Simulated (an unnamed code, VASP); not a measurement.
## Cross-check of InSe between VASP and the unnamed code

One calculation is typed for both programs; each brings its own data sets and cutoff. How far apart do they land? The cell comes out of the VASP series on this material, whose earlier steps may have relaxed, scaled or displaced it; both programs get it as it stands.

Main program and level: unnamed code; plane waves, with VASP 6.6.1 beside it; relaxation of cell and atoms at PBEsol with D3(BJ).

## 1. The structure

It takes space group R3m (No. 160, trigonal). Conventional cell: a = 3.966 Å, b = 3.966 Å, c = 24.155 Å, α = 90.00°, β = 90.00°, γ = 120.00°. In has 3 Se at 2.63 Å and 1 In at 2.75 Å nearest. Nearest to Se lie 3 In at 2.63 Å. Nearest to Se lie 3 In at 2.63 Å. Farther neighbours and most contacts between anions are not listed.

## 2. VASP: relaxation of cell and atoms, PBEsol with D3(BJ)

The relaxed volume is the usual yardstick between codes: its relative difference is about their pressure difference at one cell divided by the bulk modulus.

Lines of VASP's logs that name or quote its potential files are left out.

The input, INCAR:

```
SYSTEM = InSe
PREC = Accurate
ENCUT = 450
EDIFF = 1E-06
NELM = 100
ISMEAR = 0
SIGMA = 0.03
LREAL = .FALSE.
ALGO = Normal
GGA = PS
IVDW = 12
NBANDS = 25
LORBIT = 11
LWAVE = .FALSE.
LCHARG = .FALSE.
KPAR = 8
IBRION = 2
NSW = 50
ISIF = 3
EDIFFG = -0.006
```

The input, POSCAR:

```
InSe
1.0
    1.9827988414      1.1447694449      8.0517382199
   -1.9827988414      1.1447694449      8.0517382199
    0.0000000000     -2.2895388897      8.0517382199
In Se
2 2
Direct
    0.8869855437      0.8869855437      0.8869855437
    0.0007828636      0.0007828636      0.0007828636
    0.1670559558      0.1670559558      0.1670559558
    0.3874756369      0.3874756369      0.3874756369
```

The input, KPOINTS:

```
Automatic mesh
0
Gamma
6 6 6
0 0 0
```

The projector-augmented-wave data sets are In_d and Se (PBE family, release 64).

Run with:

```sh
mpirun -np 8 vasp_std
```

Numbers of over 12 decimals in the logs are rounded to 6 here.

Log:

```text
[banner, memory and clock lines left out]
running    8 mpi-ranks, on    1 nodes
 distrk:  each k-point on    1 cores,    8 groups
 distr:  one band on    1 cores,    1 groups

 POSCAR found type information on POSCAR InSe
 POSCAR found :  2 types and       4 ions
|                                                                             |
|           W    W    AA    RRRRR   N    N  II  N    N   GGGG   !!!           |
|           W    W   A  A   R    R  NN   N  II  NN   N  G    G  !!!           |
|           W    W  A    A  R    R  N N  N  II  N N  N  G       !!!           |
|           W WW W  AAAAAA  RRRRR   N  N N  II  N  N N  G  GGG   !            |
|           WW  WW  A    A  R   R   N   NN  II  N   NN  G    G                |
|           W    W  A    A  R    R  N    N  II  N    N   GGGG   !!!           |
|                                                                             |
|     For optimal performance we recommend to set                             |
|       NCORE = 2 up to number-of-cores-per-socket                            |
|     NCORE specifies how many cores store one orbital (NPAR=cpu/NCORE).      |
|     This setting can greatly improve the performance of VASP for DFT.       |
|     The default, NCORE=1 might be grossly inefficient on modern             |
|     multi-core architectures or massively parallel machines. Do your        |
|     Unfortunately you need to use the default for GW and RPA                |
|     calculations (for HF NCORE is supported but not extensively tested      |
|     yet).                                                                   |
|                                                                             |

|                                                                             |
|               ----> ADVICE to this user running VASP <----                  |
|                                                                             |
|     You enforced a specific xc type in the INCAR file but a different       |
|     [... a line on the potential file left out ...]
|     I HOPE YOU KNOW WHAT YOU ARE DOING!                                     |
|                                                                             |

 LDA part: xc-table for (Slater+PW92), standard interpolation
 POSCAR, INCAR and KPOINTS ok, starting setup
 FFT: planning ... GRIDC
 FFT: planning ... GRID_SOFT
 FFT: planning ... GRID
 WAVECAR not read
 entering main loop
       N       E                     dE             d eps       ncg     rms          rms(c)
DAV:   1     0.319425544642E+03    0.31943E+03   -0.16278E+04  1600   0.155E+03
DAV:   2     0.192437513543E+02   -0.30018E+03   -0.29387E+03  1635   0.382E+02
DAV:   3    -0.146244198823E+02   -0.33868E+02   -0.33069E+02  2065   0.143E+02
DAV:   4    -0.159521993950E+02   -0.13278E+01   -0.13252E+01  1823   0.305E+01
DAV:   5    -0.160111246060E+02   -0.58925E-01   -0.58919E-01  2565   0.596E+00    0.679E+00
DAV:   6    -0.155863267121E+02    0.42480E+00   -0.93186E-01  2178   0.168E+01    0.411E+00
DAV:   7    -0.155529067003E+02    0.33420E-01   -0.34023E-01  2278   0.478E+00    0.111E+00
DAV:   8    -0.155494607061E+02    0.34460E-02   -0.30297E-02  2428   0.201E+00    0.584E-01
DAV:   9    -0.155494045201E+02    0.56186E-04   -0.46135E-03  1889   0.466E-01    0.140E-01
DAV:  10    -0.155494114451E+02   -0.69250E-05   -0.30380E-04  2421   0.143E-01    0.693E-02
DAV:  11    -0.155494583350E+02   -0.46890E-04   -0.10654E-04  1940   0.102E-01    0.182E-02
DAV:  12    -0.155494546672E+02    0.36677E-05   -0.13868E-05  2550   0.490E-02    0.125E-02
DAV:  13    -0.155494559700E+02   -0.13028E-05   -0.26607E-06  1468   0.999E-03    0.664E-03
DAV:  14    -0.155494562747E+02   -0.30470E-06   -0.10423E-06  1176   0.149E-02
   1 F= -.16785465E+02 E0= -.16785465E+02  d E =-.167855E+02
 curvature:   0.00 expect dE= 0.000E+00 dE for cont linesearch  0.000E+00
 trial: gam= 0.00000 g(F)=  0.212E-06 g(S)=  0.605E-05 ort = 0.000E+00 (trialstep = 0.100E+01)
 search vector abs. value=  0.626E-05
 reached required accuracy - stopping structural energy minimisation
```

Parts of OUTCAR (step 2):

```text
ion  position               nearest neighbor table
   1  0.887  0.887  0.887-   3 2.63   3 2.63   3 2.63   2 2.75
   2  0.001  0.001  0.001-   4 2.63   4 2.63   4 2.63   1 2.75
   3  0.167  0.167  0.167-   1 2.63   1 2.63   1 2.63
   4  0.387  0.387  0.387-   2 2.63   2 2.63   2 2.63

  LATTYP: Found a trigonal (rhomboedric) cell.
 ALAT       =     8.3709304554
 COS(alpha) =     0.8877878610

 Subroutine GETGRP returns: Found  6 space group operations
 (whereof  6 operations were pure point group operations)

The static configuration has the point symmetry C_3v.

 Found     32 irreducible k-points:

   k-points           NKPTS =     32   k-points in BZ     NKDIM =     32   number of bands    NBANDS=     25

   dimension x,y,z NGX =    60 NGY =   60 NGZ =   60
   dimension x,y,z NGXF=   120 NGYF=  120 NGZF=  120

   ENCUT  =  450.0 eV  33.07 Ry    5.75 a.u.  14.48 14.48 14.48*2*pi/ulx,y,z

   NELECT =      38.0000    total number of electrons

 k-points in reciprocal lattice and weights: Automatic mesh
   0.00000000  0.00000000  0.00000000       0.005
   0.16666667 -0.00000000 -0.00000000       0.028
   0.33333333  0.00000000 -0.00000000       0.028
   0.50000000 -0.00000000 -0.00000000       0.014
   0.16666667  0.16666667  0.00000000       0.028
   0.33333333  0.16666667 -0.00000000       0.056
   0.50000000  0.16666667 -0.00000000       0.056
  -0.33333333  0.16666667  0.00000000       0.056
  -0.16666667  0.16666667  0.00000000       0.028
[...]
-0.33333333  0.50000000  0.33333333       0.028
   0.50000000  0.50000000  0.50000000       0.005

 average (electrostatic) potential at core
       1 -96.4214       2 -96.4251       3 -53.4662       4 -53.4665

 E-fermi :   4.8747

 k-point     1 :       0.0000    0.0000    0.0000
  band No.  band energies     occupation
    ...
     15       2.8351      2.00000
     16       3.2122      2.00000
     17       3.2122      2.00000
     18       3.4558      2.00000
     19       3.4558      2.00000
     20       6.6062      0.00000
     21       6.7475      0.00000
     22       8.9704      0.00000
     23       8.9704      0.00000
     24       9.5621      0.00000
    ...

 k-point     2 :       0.1667   -0.0000   -0.0000
  band No.  band energies     occupation
    ...
     15       1.7392      2.00000
     16       2.8409      2.00000
     17       2.8596      2.00000
     18       3.1817      2.00000
     19       3.5004      2.00000
     20       6.8580      0.00000
     21       7.3140      0.00000
     22       8.3488      0.00000
     23       9.0416      0.00000
     24       9.1944      0.00000
    ...

 k-point     3 :       0.3333    0.0000   -0.0000
  band No.  band energies     occupation
    ...
     15       0.4395      2.00000
     16       2.3231      2.00000
     17       2.5735      2.00000
     18       2.6615      2.00000
     19       3.3075      2.00000
     20       5.9644      0.00000
     21       6.7101      0.00000
     22       8.2571      0.00000
     23       8.8958      0.00000
     24       9.3956      0.00000
    ...

 Edisp (eV)   -1.23601

  Total       0.00492     0.00492     0.02129     0.00000     0.00000     0.00000
  in kB       0.07187     0.07187     0.31108     0.00000     0.00000     0.00000
  external pressure =        0.15 kB  Pullay stress =        0.00 kB

  energy-cutoff  :      450.00
  volume of cell :      109.66
      direct lattice vectors                 reciprocal lattice vectors
     1.982798841  1.144769445  8.051738220     0.252168798  0.145589723  0.041398928
    -1.982798841  1.144769445  8.051738220    -0.252168798  0.145589723  0.041398928
     0.000000000 -2.289538890  8.051738220     0.000000000 -0.291179447  0.041398928

 POSITION                                       TOTAL-FORCE (eV/Angst)
 -----------------------------------------------------------------------------------
      0.00000      0.00000     21.42533         0.000000      0.000000      0.000386
      0.00000      0.00000      0.01891         0.000000     -0.000000     -0.001613
      0.00000      0.00000      4.03527         0.000000      0.000000      0.001281
      0.00000      0.00000      9.35956         0.000000     -0.000000     -0.000053
 -----------------------------------------------------------------------------------
    total drift:                                0.000000      0.000000      0.000153

  FREE ENERGIE OF THE ION-ELECTRON SYSTEM (eV)
  ---------------------------------------------------
  free  energy   TOTEN  =       -16.7854653573 eV

  energy  without entropy=      -16.7854653573  energy(sigma->0) =      -16.78546536

 reached required accuracy - stopping structural energy minimisation

 total charge
# of ion       s       p       d       tot
------------------------------------------
    1        0.860   0.699   9.887  11.446
    2        0.860   0.696   9.887  11.443
    3        1.477   2.331   0.027   3.834
    4        1.478   2.330   0.026   3.833
--------------------------------------------------
tot          4.675   6.054  19.828  30.557

[... 3 further parts left out ...]
```

CONTCAR:

```
InSe
   1.00000000000000
     1.9827988414000000    1.1447694449000001    8.0517382199000007
    -1.9827988414000000    1.1447694449000001    8.0517382199000007
     0.0000000000000000   -2.2895388897000002    8.0517382199000007
  In              Se
     2     2
Direct
     0.8869855436999998    0.8869855436999998    0.8869855436999998
     0.0007828636000013    0.0007828636000013    0.0007828636000013
     0.1670559558000022    0.1670559558000022    0.1670559558000022
     0.3874756368999996    0.3874756368999996    0.3874756368999996
```

The run keeps the 6 symmetry operations of its start, so it cannot find a distortion of lower symmetry.

[end of part 1 of 2]

[Lines on the potential files, build, host, timing and source positions are cut from VASP's logs without a mark.]

[Logs are printed without paths, hosts, clocks, repeated set-up lines and the standing remarks that a program may print on its own settings, such as how far it seeks lower states.]

[Hosts, paths, dates, database ids (printed as entryN), source tags and the programs' standing remarks are cut or masked in the printed files.]
